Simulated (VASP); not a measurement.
# Band-edge properties of BeSe (F-43m), part 4 of 6

Aim: the gap of BeSe, the masses at its band edges and their response to strain. The start is a cell from a database of measured crystal structures.

VASP 6.6.1, plane waves and PAW; the level of theory is named at each step.

So far, least gap on mesh and path (eV): step 3 (bands on a dense mesh, LDA) 2.38; step 5 (bands with spin-orbit coupling, LDA, spin-orbit coupling) 2.23.

The database entry behind the starting cell differs from later determinations by our own check (about 1.3 % short), so it need not match the best structure at ambient conditions.

### 8. Bands on the mesh of the strain series

Level of this step: LDA; plane waves and PAW (Be, Se) (VASP).

The unstrained gap is taken on the mesh of the strained cells, so that mesh errors cancel.

Contents of INCAR:

```
SYSTEM = BeSe
PREC = Accurate
ENCUT = 400
EDIFF = 1E-06
NELM = 100
ISMEAR = 0
SIGMA = 0.02
LREAL = .FALSE.
ALGO = Normal
GGA = CA
NBANDS = 16
LORBIT = 11
LWAVE = .FALSE.
LCHARG = .FALSE.
KPAR = 4
ISIF = 2
```

Contents of POSCAR:

```
BeSe
1.0
    0.0000000000      2.5350000000      2.5350000000
    2.5350000000      0.0000000000      2.5350000000
    2.5350000000      2.5350000000      0.0000000000
Be Se
1 1
Direct
    0.0000000000      0.0000000000      0.0000000000
    0.2500000000      0.2500000000      0.2500000000
```

Contents of KPOINTS:

```
Automatic mesh
0
Gamma
10 10 10
0 0 0
```

Contents of KPOINTS_OPT:

```
Line mode
16
Line-mode
Reciprocal
  0.00000000   0.00000000   0.00000000 GAMMA
  0.50000000   0.00000000   0.50000000 X

  0.50000000   0.00000000   0.50000000 X
  0.50000000   0.25000000   0.75000000 W

  0.50000000   0.25000000   0.75000000 W
  0.37500000   0.37500000   0.75000000 K

  0.37500000   0.37500000   0.75000000 K
  0.00000000   0.00000000   0.00000000 GAMMA

  0.00000000   0.00000000   0.00000000 GAMMA
  0.50000000   0.50000000   0.50000000 L

  0.50000000   0.50000000   0.50000000 L
  0.62500000   0.25000000   0.62500000 U

  0.62500000   0.25000000   0.62500000 U
  0.50000000   0.25000000   0.75000000 W

  0.50000000   0.25000000   0.75000000 W
  0.50000000   0.50000000   0.50000000 L

  0.50000000   0.50000000   0.50000000 L
  0.37500000   0.37500000   0.75000000 K

  0.62500000   0.25000000   0.62500000 U
  0.50000000   0.00000000   0.50000000 X
```

The projector-augmented-wave data sets are Be and Se (LDA family, release 64).

Command:

```sh
mpirun -np 4 vasp_std
```

Output:

```text
[... set-up lines as in an earlier step ...]
 entering main loop
       N       E                     dE             d eps       ncg     rms          rms(c)
DAV:   1     0.161336170870E+02    0.16134E+02   -0.30393E+03  1504   0.345E+02
DAV:   2    -0.934955349657E+01   -0.25483E+02   -0.24475E+02  2040   0.792E+01
DAV:   3    -0.102175420645E+02   -0.86799E+00   -0.86729E+00  1800   0.137E+01
DAV:   4    -0.102197816677E+02   -0.22396E-02   -0.22396E-02  1976   0.808E-01
DAV:   5    -0.102197876970E+02   -0.60293E-05   -0.60293E-05  1808   0.405E-02    0.374E+00
DAV:   6    -0.100711497752E+02    0.14864E+00   -0.60901E-02  1880   0.893E-01    0.225E+00
DAV:   7    -0.100083656184E+02    0.62784E-01   -0.10276E-01  1952   0.118E+00    0.248E-01
DAV:   8    -0.100085913732E+02   -0.22575E-03   -0.35118E-03  1688   0.265E-01    0.258E-02
DAV:   9    -0.100085921611E+02   -0.78790E-06   -0.19967E-05  2080   0.238E-02    0.203E-02
DAV:  10    -0.100085926732E+02   -0.51213E-06   -0.44778E-06  1720   0.765E-03
   1 F= -.10008593E+02 E0= -.10008593E+02  d E =-.224441E-29
 Start KPOINTS_OPT (optional k-point list driver)
k-point batch [1-47\160]
       N       E                     dE             ncg
DAV:   1     0.478878040113E+03   -0.10992E+05     1504
DAV:   2    -0.650639410685E+03   -0.11295E+04     2040
DAV:   3    -0.686226708315E+03   -0.35587E+02     1856
DAV:   4    -0.686314980098E+03   -0.88272E-01     2000
DAV:   5    -0.686315216880E+03   -0.23678E-03     1800
DAV:   6    -0.686315217946E+03   -0.10667E-05     1784
DAV:   7    -0.686315217973E+03   -0.27204E-07     1456
[...]
k-point batch [142-160\160]
       N       E                     dE             ncg
DAV:   1     0.719726825646E+04   -0.51222E+04      608
DAV:   2     0.672805680205E+04   -0.46921E+03      808
DAV:   3     0.671303718676E+04   -0.15020E+02      808
DAV:   4     0.671299596865E+04   -0.41218E-01      704
DAV:   5     0.671299584860E+04   -0.12005E-03      840
DAV:   6     0.671299584802E+04   -0.58133E-06      632
```

Wall time 6.4 s (4 MPI ranks of Intel Xeon 6975P-C (Granite Rapids), shared host); peak memory 0.55 GiB; 19 s of CPU time.

OUTCAR, selected parts (step 8):

```text
   k-points           NKPTS =     47   k-points in BZ     NKDIM =     47   number of bands    NBANDS=     16

   NELECT =       8.0000    total number of electrons

 E-fermi :   3.8997

 k-point     1 :       0.0000    0.0000    0.0000
  band No.  band energies     occupation
      1     -10.3543      2.00000
      2       3.7474      2.00000
      3       3.7474      2.00000
      4       3.7474      2.00000
      5       8.2640      0.00000
      6       8.6794      0.00000
      7       8.6794      0.00000
      8       8.6794      0.00000
      9      15.8388      0.00000
    ...

  Total        0.1678063      0.1678063      0.1678063      0.0000000      0.0000000      0.0000000
  in kB        8.2519192      8.2519192      8.2519192      0.0000000      0.0000000      0.0000000
  external PRESSURE =       8.2519192 kB  Pullay stress =       0.0000000 kB

  FREE ENERGIE OF THE ION-ELECTRON SYSTEM (eV)
  ---------------------------------------------------
  free  energy   TOTEN  =       -10.0085926732 eV

  energy  without entropy=      -10.0085926732  energy(sigma->0) =      -10.00859267

[... 9 parts as in an earlier step ...]

[... 8 further parts left out ...]
```

Numbers from this step:

| Property | Result |
| --- | --- |
| SCF cycles | 10 |
| bands | 16 |
| irreducible k-points | 47 |
| free energy (TOTEN) | -10.01 eV |
| Fermi energy | 3.900 eV |
| pressure | 0.8252 GPa |
| least gap on mesh and path | 2.375 eV |
| least direct gap on mesh and path | 4.517 eV |

Electronic bands along the path, in eV, zero at the valence-band top; v1 is the highest filled band, c1 the lowest empty one:

```csv
point,v3,v2,v1,c1,c2,c3,c4
Γ,0.00,0.00,0.00,4.52,4.93,4.93,4.93
0.53 of the way,-3.28,-1.89,-1.89,3.51,5.57,8.39,8.39
X,-5.30,-2.83,-2.83,2.38,4.12,11.92,11.92
0.53 of the way,-5.03,-3.40,-3.26,3.80,5.31,9.90,10.51
W,-4.55,-4.08,-3.54,6.06,7.15,7.25,8.26
0.47 of the way,-4.73,-4.19,-2.98,4.68,6.93,8.36,9.27
K,-4.84,-4.31,-2.37,3.59,6.81,9.82,10.22
0.47 of the way,-4.03,-2.55,-0.77,5.35,6.30,6.75,7.96
Γ,0.00,0.00,0.00,4.52,4.93,4.93,4.93
0.47 of the way,-3.30,-0.61,-0.61,4.53,5.81,5.81,8.23
L,-6.01,-1.15,-1.15,4.41,5.90,5.90,9.89
0.47 of the way,-5.67,-2.62,-1.62,4.63,6.70,7.15,9.82
U,-4.84,-4.31,-2.37,3.59,6.81,9.82,10.22
0.47 of the way,-4.75,-4.22,-2.86,4.45,6.91,8.59,9.46
W,-4.55,-4.08,-3.54,6.06,7.15,7.25,8.26
0.53 of the way,-5.55,-2.86,-1.90,5.33,5.70,8.17,9.88
L,-6.01,-1.15,-1.15,4.41,5.90,5.90,9.89
0.47 of the way,-5.67,-2.62,-1.62,4.63,6.70,7.15,9.82
K,-4.84,-4.31,-2.37,3.59,6.81,9.82,10.22
jump to U,-4.84,-4.31,-2.37,3.59,6.81,9.82,10.22
0.47 of the way,-5.16,-3.47,-2.69,2.95,4.87,11.15,11.29
X,-5.30,-2.83,-2.83,2.38,4.12,11.92,11.92
```

Of the projections kept (Be, Se), the largest for each band there; the rest of the weight can lie on other orbitals:

```csv
point,v3,v2,v1,c1,c2,c3,c4
Γ,Se 0.89,Se 0.89,Se 0.89,Se 0.63,Be 0.72,Be 0.72,Be 0.72
X,Se 0.65,Se 0.74,Se 0.74,Be 0.51,Be 0.60,Be 0.59,Be 0.59
W,Se 0.60,Se 0.78,Se 0.70,Se 0.95,Be 0.71,Be 0.63,Se 0.56
K,Se 0.63,Se 0.72,Se 0.75,Be 0.52,Se 0.53,Be 0.54,Be 0.61
Γ,Se 0.89,Se 0.89,Se 0.89,Se 0.63,Be 0.72,Be 0.72,Be 0.72
L,Se 0.65,Se 0.79,Se 0.79,Be 0.57,Be 0.57,Be 0.57,Se 0.53
```

The electronic bands as a text plot (rows in eV, shown from -6.0 to 4.9 only):

```
    4.7 |++    +   +   +   +    +++++++    ++          + +++   +
    4.2 |  +    +++ +     +            ++++  +  +       +   +   +
    3.8 |   +           ++                    ++             +
    3.3 |    ++    +                                          +
    2.9 |      +                                               +
    2.4 |       +++                                             +
    2.0 |
    1.5 |
    1.1 |
    0.6 |
    0.1 |*                      ****
   -0.3 |**                   **** ***
   -0.8 | **                 *        **
   -1.2 |  **               *  **       ****           ****
   -1.7 |    *             *  *     *      **        *** * *
   -2.1 |   * *          **                  **       *   * **
   -2.6 |      **       *    * *     *      *  **   *         **
   -3.0 |        ***   *      *                    * *     *    *
   -3.5 |    *      ***    **                *   ** *          *
   -4.0 |     *      **      *        *          ***        * *
   -4.4 |      *     ******                   *****          *
   -4.9 |       *   *  ******          *      ***  *         **
   -5.3 |        ***                         *      **      *  **
   -5.8 |                               *****         ******
         Γ       X    W  K        Γ      L     U  W     L   K|U X
```

On this path the gap is indirect, 2.38 eV, with the valence top at Γ and the conduction bottom at X. The least direct gap is 4.52 eV.

### 9. Strained cell, atoms relaxed, strain hydrostatic -0.5 %

Strain can move atoms inside the cell where symmetry leaves them free, so a relaxation comes before the gap is read.

Changes to INCAR since step 8:

```diff
@@ -10,3 +10,3 @@
 GGA = CA
-NBANDS = 16
+NBANDS = 10
 LORBIT = 11
@@ -15,2 +15,5 @@
 KPAR = 4
+IBRION = 2
+NSW = 30
 ISIF = 2
+EDIFFG = -0.003
```

Contents of POSCAR:

```
BeSe
1.0
    0.0000000000      2.5223250000      2.5223250000
    2.5223250000      0.0000000000      2.5223250000
    2.5223250000      2.5223250000      0.0000000000
Be Se
1 1
Direct
    0.0000000000      0.0000000000      0.0000000000
    0.2500000000      0.2500000000      0.2500000000
```

KPOINTS is that of step 8.

Command:

```sh
mpirun -np 4 vasp_std
```

Output:

```text
[... set-up lines as in an earlier step ...]
 entering main loop
       N       E                     dE             d eps       ncg     rms          rms(c)
DAV:   1     0.171550998992E+02    0.17155E+02   -0.33595E+03   940   0.563E+02
DAV:   2    -0.930663409052E+01   -0.26462E+02   -0.25679E+02  1290   0.987E+01
DAV:   3    -0.102232509119E+02   -0.91662E+00   -0.91522E+00  1136   0.200E+01
DAV:   4    -0.102263718043E+02   -0.31209E-02   -0.31208E-02  1196   0.135E+00
DAV:   5    -0.102263803910E+02   -0.85867E-05   -0.85866E-05  1120   0.645E-02    0.381E+00
DAV:   6    -0.100695290548E+02    0.15685E+00   -0.88749E-02  1072   0.148E+00    0.229E+00
DAV:   7    -0.100036731472E+02    0.65856E-01   -0.14229E-01  1080   0.189E+00    0.267E-01
DAV:   8    -0.100038180347E+02   -0.14489E-03   -0.28703E-03  1058   0.360E-01    0.178E-02
DAV:   9    -0.100038198008E+02   -0.17661E-05   -0.16518E-05  1232   0.314E-02    0.189E-02
DAV:  10    -0.100038210231E+02   -0.12223E-05   -0.19734E-06  1078   0.883E-03    0.533E-03
DAV:  11    -0.100038209679E+02    0.55160E-07   -0.13885E-07   626   0.219E-03
   1 F= -.10003821E+02 E0= -.10003821E+02  d E =-.100038E+02
 curvature:   0.00 expect dE= 0.000E+00 dE for cont linesearch  0.000E+00
 trial: gam= 0.00000 g(F)=  0.606E-47 g(S)=  0.000E+00 ort = 0.000E+00 (trialstep = 0.100E+01)
 search vector abs. value=  0.100E-09
 reached required accuracy - stopping structural energy minimisation
```

The job ended after 2.8 s (4 MPI ranks; peak memory 0.47 GiB; 6 s of CPU time).

From OUTCAR (step 9):

```text
   ENCUT  =  400.0 eV  29.40 Ry    5.42 a.u.   5.82  5.82  5.82*2*pi/ulx,y,z

   NELECT =       8.0000    total number of electrons

 E-fermi :   4.0508

 k-point     1 :       0.0000    0.0000    0.0000
  band No.  band energies     occupation
      1     -10.3051      2.00000
      2       3.9002      2.00000
      3       3.9002      2.00000
      4       3.9002      2.00000
      5       8.5323      0.00000
      6       8.8279      0.00000
      7       8.8279      0.00000
      8       8.8279      0.00000
      9      16.0774      0.00000
    ...

  Total        0.4413036      0.4413036      0.4413036     -0.0000000      0.0000000      0.0000000
  in kB       22.0300207     22.0300207     22.0300207     -0.0000000      0.0000000      0.0000000
  external PRESSURE =      22.0300207 kB  Pullay stress =       0.0000000 kB

 POSITION                                       TOTAL-FORCE (eV/Angst)
 -----------------------------------------------------------------------------------
      0.00000      0.00000      0.00000         0.000000      0.000000      0.000000
      1.26116      1.26116      1.26116        -0.000000     -0.000000     -0.000000
 -----------------------------------------------------------------------------------
    total drift:                               -0.000000     -0.000000     -0.000000

  FREE ENERGIE OF THE ION-ELECTRON SYSTEM (eV)
  ---------------------------------------------------
  free  energy   TOTEN  =       -10.0038209679 eV

  energy  without entropy=      -10.0038209679  energy(sigma->0) =      -10.00382097

[... 5 parts as in an earlier step ...]

[... 12 further parts left out ...]
```

The forces vanish from the start, and no atom moves.

Numbers from this step:

```yaml
scf_cycles: 11
bands: 10
free_energy_toten: -10.00 eV
fermi_energy: 4.051 eV
pressure: 2.203 GPa
gap_on_the_k_mesh: 2.341 eV
least_direct_gap_on_the_k_mesh: 4.632 eV
```

### 10. Bands of the strained cell, strain hydrostatic -0.5 %

The gap is read at the strained, relaxed geometry.

Changes to INCAR since step 9:

```diff
@@ -10,3 +10,3 @@
 GGA = CA
-NBANDS = 10
+NBANDS = 16
 LORBIT = 11
@@ -15,5 +15,2 @@
 KPAR = 4
-IBRION = 2
-NSW = 30
 ISIF = 2
-EDIFFG = -0.003
```

POSCAR is that of step 9.

KPOINTS is that of step 9.

KPOINTS_OPT is that of step 8.

Command:

```sh
mpirun -np 4 vasp_std
```

Output:

```text
[... set-up lines as in an earlier step ...]
 entering main loop
       N       E                     dE             d eps       ncg     rms          rms(c)
DAV:   1     0.158619216457E+02    0.15862E+02   -0.30653E+03  1504   0.349E+02
DAV:   2    -0.940234815257E+01   -0.25264E+02   -0.24330E+02  2016   0.786E+01
DAV:   3    -0.102242179336E+02   -0.82187E+00   -0.82134E+00  1848   0.136E+01
DAV:   4    -0.102263745307E+02   -0.21566E-02   -0.21566E-02  1920   0.789E-01
DAV:   5    -0.102263804118E+02   -0.58811E-05   -0.58810E-05  1856   0.397E-02    0.381E+00
DAV:   6    -0.100694743997E+02    0.15691E+00   -0.65483E-02  1880   0.922E-01    0.229E+00
DAV:   7    -0.100035855113E+02    0.65889E-01   -0.10858E-01  1928   0.121E+00    0.256E-01
DAV:   8    -0.100038180951E+02   -0.23258E-03   -0.36241E-03  1704   0.271E-01    0.281E-02
DAV:   9    -0.100038204460E+02   -0.23509E-05   -0.18334E-05  2112   0.226E-02    0.198E-02
DAV:  10    -0.100038207849E+02   -0.33890E-06   -0.15910E-06  1712   0.579E-03
   1 F= -.10003821E+02 E0= -.10003821E+02  d E =-.238420E-40
 Start KPOINTS_OPT (optional k-point list driver)
k-point batch [1-47\160]
       N       E                     dE             ncg
DAV:   1     0.509679739070E+03   -0.11067E+05     1504
DAV:   2    -0.615212088136E+03   -0.11249E+04     2016
DAV:   3    -0.650797157543E+03   -0.35585E+02     1864
DAV:   4    -0.650886533854E+03   -0.89376E-01     1976
DAV:   5    -0.650886766338E+03   -0.23248E-03     1848
DAV:   6    -0.650886767351E+03   -0.10139E-05     1728
DAV:   7    -0.650886767383E+03   -0.31681E-07     1504
[...]
k-point batch [142-160\160]
       N       E                     dE             ncg
DAV:   1     0.773676977558E+04   -0.54386E+04      608
DAV:   2     0.726168549628E+04   -0.47508E+03      792
DAV:   3     0.724696765942E+04   -0.14718E+02      784
DAV:   4     0.724692505364E+04   -0.42606E-01      744
DAV:   5     0.724692492448E+04   -0.12916E-03      816
DAV:   6     0.724692492382E+04   -0.65567E-06      704
```

It took 6.8 s on 4 MPI ranks; peak memory 0.57 GiB; 19 s of CPU time.

Parts of OUTCAR (step 10):

```text
   NELECT =       8.0000    total number of electrons

 E-fermi :   4.0826

 k-point     1 :       0.0000    0.0000    0.0000
  band No.  band energies     occupation
      1     -10.3052      2.00000
      2       3.9002      2.00000
      3       3.9002      2.00000
      4       3.9002      2.00000
      5       8.5321      0.00000
      6       8.8279      0.00000
      7       8.8279      0.00000
      8       8.8279      0.00000
      9      16.0769      0.00000
    ...

  Total        0.4400511      0.4400511      0.4400511     -0.0000000      0.0000000      0.0000000
  in kB       21.9674986     21.9674986     21.9674986     -0.0000000      0.0000000      0.0000000
  external PRESSURE =      21.9674986 kB  Pullay stress =       0.0000000 kB

 POSITION                                       TOTAL-FORCE (eV/Angst)
 -----------------------------------------------------------------------------------
      0.00000      0.00000      0.00000        -0.000000     -0.000000      0.000000
      1.26116      1.26116      1.26116         0.000000      0.000000     -0.000000
 -----------------------------------------------------------------------------------
    total drift:                               -0.000000     -0.000000     -0.000000

  FREE ENERGIE OF THE ION-ELECTRON SYSTEM (eV)
  ---------------------------------------------------
  free  energy   TOTEN  =       -10.0038207849 eV

  energy  without entropy=      -10.0038207849  energy(sigma->0) =      -10.00382078

[... 9 parts as in an earlier step ...]

[... 8 further parts left out ...]
```

This step gave:

| Item | Value |
| --- | --- |
| SCF cycles | 10 |
| bands | 16 |
| Fermi energy | 4.083 eV |
| pressure | 2.197 GPa |
| least gap on mesh and path | 2.341 eV |
| least direct gap on mesh and path | 4.632 eV |

Electronic bands along the path, in eV, zero at the valence-band top; v1 is the highest filled band, c1 the lowest empty one:

```csv
point,v3,v2,v1,c1,c2,c3,c4
Γ,0.00,0.00,0.00,4.63,4.93,4.93,4.93
0.47 of the way,-2.82,-1.66,-1.66,3.72,6.00,7.82,7.82
X,-5.38,-2.89,-2.89,2.34,4.11,12.05,12.05
0.53 of the way,-5.10,-3.47,-3.33,3.79,5.32,9.99,10.61
W,-4.62,-4.17,-3.62,6.08,7.20,7.25,8.35
0.47 of the way,-4.80,-4.28,-3.04,4.68,6.95,8.43,9.35
K,-4.91,-4.39,-2.42,3.57,6.84,9.90,10.33
0.53 of the way,-3.62,-2.17,-0.58,5.36,5.99,6.49,7.88
Γ,0.00,0.00,0.00,4.63,4.93,4.93,4.93
0.53 of the way,-3.91,-0.74,-0.74,4.56,5.92,5.92,8.85
L,-6.11,-1.17,-1.17,4.47,5.90,5.90,9.93
0.47 of the way,-5.76,-2.67,-1.65,4.64,6.76,7.17,9.89
U,-4.91,-4.39,-2.42,3.57,6.84,9.90,10.33
0.47 of the way,-4.82,-4.30,-2.92,4.44,6.93,8.65,9.55
W,-4.62,-4.17,-3.62,6.08,7.20,7.25,8.35
0.47 of the way,-5.51,-3.22,-2.16,5.40,5.85,8.80,9.75
L,-6.11,-1.17,-1.17,4.47,5.90,5.90,9.93
0.53 of the way,-5.66,-2.98,-1.77,4.49,7.19,7.51,9.58
K,-4.91,-4.39,-2.42,3.57,6.84,9.90,10.33
jump to U,-4.91,-4.39,-2.42,3.57,6.84,9.90,10.33
0.47 of the way,-5.24,-3.54,-2.75,2.92,4.87,11.26,11.41
X,-5.38,-2.89,-2.89,2.34,4.11,12.05,12.05
```

Of the projections kept (Be, Se), the largest for each band there; the rest of the weight can lie on other orbitals:

```csv
point,v3,v2,v1,c1,c2,c3,c4
Γ,Se 0.89,Se 0.89,Se 0.89,Se 0.64,Be 0.71,Be 0.71,Be 0.71
X,Se 0.65,Se 0.73,Se 0.73,Be 0.50,Be 0.60,Be 0.59,Be 0.59
W,Se 0.60,Se 0.78,Se 0.69,Se 0.95,Be 0.71,Be 0.62,Se 0.56
K,Se 0.63,Se 0.72,Se 0.74,Be 0.52,Se 0.53,Be 0.54,Be 0.61
Γ,Se 0.89,Se 0.89,Se 0.89,Se 0.64,Be 0.71,Be 0.71,Be 0.71
L,Se 0.65,Se 0.79,Se 0.79,Be 0.56,Be 0.57,Be 0.56,Se 0.52
```

The electronic bands as a text plot (rows in eV, shown from -6.1 to 4.9 only):

```
    4.7 |++    +   ++  +   +    +++++++++++++          +++++   +
    4.2 |  +    +++       +                  +  +           +   +
    3.8 |   +           ++                    ++             +
    3.3 |    ++    +                                          +
    2.9 |      +                                               +
    2.4 |       +++                                             +
    1.9 |
    1.5 |
    1.0 |
    0.6 |
    0.1 |*                      ****
   -0.4 | *                   **** ***
   -0.8 | **                 *        **
   -1.3 |  **               *  **       ****           ****
   -1.7 |    *             *  *     *      **        *** * *
   -2.2 |   * *          **                  ***      *   * **
   -2.7 |      ***      *    * *     *      *   *   *         ***
   -3.1 |    *    **   *      *                    * *     *    *
   -3.6 |     *     ***    **                *   ** *          *
   -4.0 |            **      *        *          ***        * *
   -4.5 |      *     ******                   *****          *
   -5.0 |       *   *  ******          *      ***  *         **
   -5.4 |        ***                    *    *      **      *  **
   -5.9 |                                ****         ******
         Γ       X    W  K        Γ      L     U  W     L   K|U X
```

On this path the gap is indirect, 2.34 eV, with the valence top at Γ and the conduction bottom at X. The least direct gap is 4.63 eV.

[end of part 4 of 6]

[Lines on the potential files, build, host, timing and source positions are cut from VASP's logs without a mark.]

[Logs are printed without paths, hosts, clocks, repeated set-up lines and the standing remarks that a program may print on its own settings, such as how far it seeks lower states.]

[Hosts, paths, dates, database ids (printed as entryN), source tags and the programs' standing remarks are cut or masked in the printed files.]

[In band tables of VASP the shares of atoms and orbitals are scaled to a sum of 1 inside the atoms' spheres.]

[Gaps and slopes under strain along one axis are those of the sampled path and mesh points; where strain splits equal valleys, another of them can be the edge.]
